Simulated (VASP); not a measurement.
# Vibrations of MnF2 at several levels of theory

Aim: the vibrations of MnF2 at the zone centre, at several levels of theory. The starting structure is a measured crystal structure from the Crystallography Open Database. These runs hold a net moment, 10.0 μB a cell; experiment finds antiferromagnetic order in this phase at low temperature (arxiv:0910.3137), so these aren't the modes of its ground state.

Program: VASP 6.6.1. Level of theory: Kohn-Sham DFT with plane waves and PAW; LDA+U (Mn d 3.9 eV), PBEsol+U (Mn d 3.9 eV), PBE+U (Mn d 3.9 eV), PBEsol + D3(BJ)+U (Mn d 3.9 eV), r2SCAN+U (Mn d 3.9 eV) and r2SCAN + rVV10+U (Mn d 3.9 eV). Results are calculated unless marked as measured.

## (1) Starting point

The structure is tetragonal, space group P4_2/mnm (No. 136). Conventional cell: a = 4.874 Å, b = 4.874 Å, c = 3.311 Å, α = 90.00°, β = 90.00°, γ = 90.00°. Mn has 6 F at 2.10 to 2.13 Å nearest. F has 3 Mn at 2.10 to 2.13 Å nearest. Farther neighbours and most contacts between anions are not listed.

As a file:

```xyz
6
Lattice="4.8738 0.0000 0.0000 0.0000 4.8738 0.0000 0.0000 0.0000 3.3107" Properties=species:S:1:pos:R:3 pbc="T T T"
Mn    2.4369    2.4369    1.6554
Mn    0.0000    0.0000    0.0000
F     3.9249    0.9489    1.6554
F     3.3858    3.3858    0.0000
F     0.9489    3.9249    1.6554
F     1.4880    1.4880    0.0000
```

## (2) Modes with LDA+U (Mn d 3.9 eV)

LDA, the lowest rung, knows the local density alone. The U is chosen by hand, not computed for this crystal, and pushes the named shell towards whole occupations. The cell comes from a relaxation at this level, not shown (75.25 Å³).

INCAR reads:

```
SYSTEM = MnF2
PREC = Accurate
ENCUT = 520
EDIFF = 1E-08
NELM = 100
ISMEAR = 0
SIGMA = 0.03
LREAL = .FALSE.
ALGO = Normal
GGA = CA
NBANDS = 41
ISPIN = 2
MAGMOM = 4 4 0 0 0 0
LDAU = .TRUE.
LDAUTYPE = 2
LDAUL = 2 -1
LDAUU = 3.9 0
LDAUJ = 0 0
LDAUPRINT = 1
LASPH = .TRUE.
LMAXMIX = 4
LORBIT = 11
LWAVE = .FALSE.
LCHARG = .FALSE.
KPAR = 8
IBRION = 6
NFREE = 2
POTIM = 0.015
NSW = 1
ISIF = 2
```

POSCAR reads:

```
MnF2
1.0
    4.8030081862      0.0000000000      0.0000000000
    0.0000000000      4.8030081862      0.0000000000
    0.0000000000      0.0000000000      3.2618616242
Mn F
2 4
Direct
    0.5000000000      0.5000000000      0.5000000000
    0.0000000000      0.0000000000      0.0000000000
    0.8049555566      0.1950444434      0.5000000000
    0.6950444434      0.6950444434      0.0000000000
    0.1950444434      0.8049555566      0.5000000000
    0.3049555566      0.3049555566      0.0000000000
```

KPOINTS reads:

```
Automatic mesh
0
Gamma
4 4 6
0 0 0
```

Potentials, in the order of the species: Mn_pv and F (LDA family, release 64).

On the command line:

```
mpirun -np 8 vasp_std
```

Log:

```text
[banner, memory and clock lines left out]
running    8 mpi-ranks, on    1 nodes
 distrk:  each k-point on    1 cores,    8 groups
 distr:  one band on    1 cores,    1 groups

 POSCAR found type information on POSCAR MnF
 POSCAR found :  2 types and       6 ions
|                                                                             |
|           W    W    AA    RRRRR   N    N  II  N    N   GGGG   !!!           |
|           W    W   A  A   R    R  NN   N  II  NN   N  G    G  !!!           |
|           W    W  A    A  R    R  N N  N  II  N N  N  G       !!!           |
|           W WW W  AAAAAA  RRRRR   N  N N  II  N  N N  G  GGG   !            |
|           WW  WW  A    A  R   R   N   NN  II  N   NN  G    G                |
|           W    W  A    A  R    R  N    N  II  N    N   GGGG   !!!           |
|                                                                             |
|     For optimal performance we recommend to set                             |
|       NCORE = 2 up to number-of-cores-per-socket                            |
|     NCORE specifies how many cores store one orbital (NPAR=cpu/NCORE).      |
|     This setting can greatly improve the performance of VASP for DFT.       |
|     The default, NCORE=1 might be grossly inefficient on modern             |
|     multi-core architectures or massively parallel machines. Do your        |
|     Unfortunately you need to use the default for GW and RPA                |
|     calculations (for HF NCORE is supported but not extensively tested      |
|     yet).                                                                   |
|                                                                             |

 LDA part: xc-table for (Slater(with rela. corr.)+CA(PZ))
 , standard interpolation
 POSCAR, INCAR and KPOINTS ok, starting setup
 FFT: planning ... GRIDC
 FFT: planning ... GRID_SOFT
 FFT: planning ... GRID
 WAVECAR not read
 entering main loop
       N       E                     dE             d eps       ncg     rms          rms(c)
DAV:   1     0.681967848735E+03    0.68197E+03   -0.29729E+04  4000   0.151E+03
DAV:   2     0.215226774987E+02   -0.66045E+03   -0.61391E+03  4091   0.457E+02
DAV:   3    -0.388598746370E+02   -0.60383E+02   -0.59554E+02  4552   0.151E+02
DAV:   4    -0.398724932653E+02   -0.10126E+01   -0.10109E+01  4196   0.209E+01
DAV:   5    -0.398834643775E+02   -0.10971E-01   -0.10970E-01  4462   0.220E+00    0.236E+01
DAV:   6    -0.390926293402E+02    0.79084E+00   -0.14726E+01  4491   0.311E+01    0.187E+01
DAV:   7    -0.399602933633E+02   -0.86766E+00   -0.17173E+00  4095   0.117E+01    0.116E+01
DAV:   8    -0.396754276207E+02    0.28487E+00   -0.24338E-01  4414   0.486E+00    0.745E+00
DAV:   9    -0.401396030517E+02   -0.46418E+00   -0.68381E-02  4502   0.285E+00    0.799E-01
DAV:  10    -0.401384258274E+02    0.11772E-02   -0.12434E-02  4193   0.804E-01    0.213E-01
DAV:  11    -0.401384663455E+02   -0.40518E-04   -0.15597E-03  4221   0.230E-01    0.869E-02
DAV:  12    -0.401384851072E+02   -0.18762E-04   -0.48786E-05  4273   0.544E-02    0.384E-02
DAV:  13    -0.401384876372E+02   -0.25300E-05   -0.53676E-06  4186   0.202E-02    0.152E-02
DAV:  14    -0.401384884239E+02   -0.78670E-06   -0.20636E-06  4379   0.927E-03    0.620E-03
DAV:  15    -0.401384884583E+02   -0.34392E-07   -0.26786E-07  4436   0.482E-03    0.105E-03
DAV:  16    -0.401384884623E+02   -0.39845E-08   -0.53081E-08  4052   0.192E-03
   1 F= -.40138488E+02 E0= -.40138488E+02  d E =-.176059E-34  mag=    10.0000
[... from here on, the cycles between the ionic steps are left out ...]
   2 F= -.40137267E+02 E0= -.40137267E+02  d E =-.182920E-34  mag=    10.0000
   3 F= -.40137267E+02 E0= -.40137267E+02  d E =-.183651E-34  mag=    10.0000
   4 F= -.40137498E+02 E0= -.40137498E+02  d E =-.180094E-34  mag=    10.0000
   5 F= -.40137498E+02 E0= -.40137498E+02  d E =-.179953E-34  mag=    10.0000
   6 F= -.40137794E+02 E0= -.40137794E+02  d E =-.206305E-35  mag=    10.0000
   7 F= -.40137799E+02 E0= -.40137799E+02  d E =-.149007E-31  mag=    10.0000
   8 F= -.40137922E+02 E0= -.40137922E+02  d E =-.221355E-34  mag=    10.0000
 Finite differences progress:
  Degree of freedom:   4/  4
  Displacement:        1/  2
  Total:               7/  8
 bond charge predicted
       N       E                     dE             d eps       ncg     rms          rms(c)
DAV:   1    -0.401310887329E+02    0.68329E-02   -0.55704E+00  5576   0.116E+01    0.325E-01
DAV:   2    -0.401382785638E+02   -0.71898E-02   -0.76325E-02  6187   0.142E+00    0.216E-01
DAV:   3    -0.401380405084E+02    0.23806E-03   -0.30980E-04  6036   0.137E-01    0.133E-01
DAV:   4    -0.401379156665E+02    0.12484E-03   -0.26865E-04  6433   0.120E-01    0.587E-02
DAV:   5    -0.401379227448E+02   -0.70783E-05   -0.81410E-05  5907   0.492E-02    0.163E-02
DAV:   6    -0.401379220123E+02    0.73251E-06   -0.31975E-06  6240   0.135E-02    0.922E-03
DAV:   7    -0.401379216142E+02    0.39814E-06   -0.72935E-07  5877   0.688E-03    0.469E-03
DAV:   8    -0.401379216068E+02    0.74006E-08   -0.35626E-07  5905   0.360E-03    0.110E-03
DAV:   9    -0.401379216090E+02   -0.22565E-08   -0.30994E-08  5269   0.142E-03
   9 F= -.40137922E+02 E0= -.40137922E+02  d E =-.220650E-34  mag=    10.0000
 Finite differences progress:
  Degree of freedom:   4/  4
  Displacement:        2/  2
  Total:               8/  8
```

Run time: 65 s. Hardware: 8 MPI ranks of Intel Xeon 6975P-C (Granite Rapids), shared host; peak memory 3.3 GiB; 7.7 min of CPU time.

Lines that name or quote the potential files are left out of all logs, and their timing lines are given in words.

(Part 1 of 4 ends here.)

[Lines on the potential files, build, host, timing and source positions are cut from VASP's logs without a mark.]

[Logs are printed without paths, hosts, clocks, repeated set-up lines and the standing remarks that a program may print on its own settings, such as how far it seeks lower states.]

[Hosts, paths, dates, database ids (printed as entryN), source tags and the programs' standing remarks are cut or masked in the printed files.]
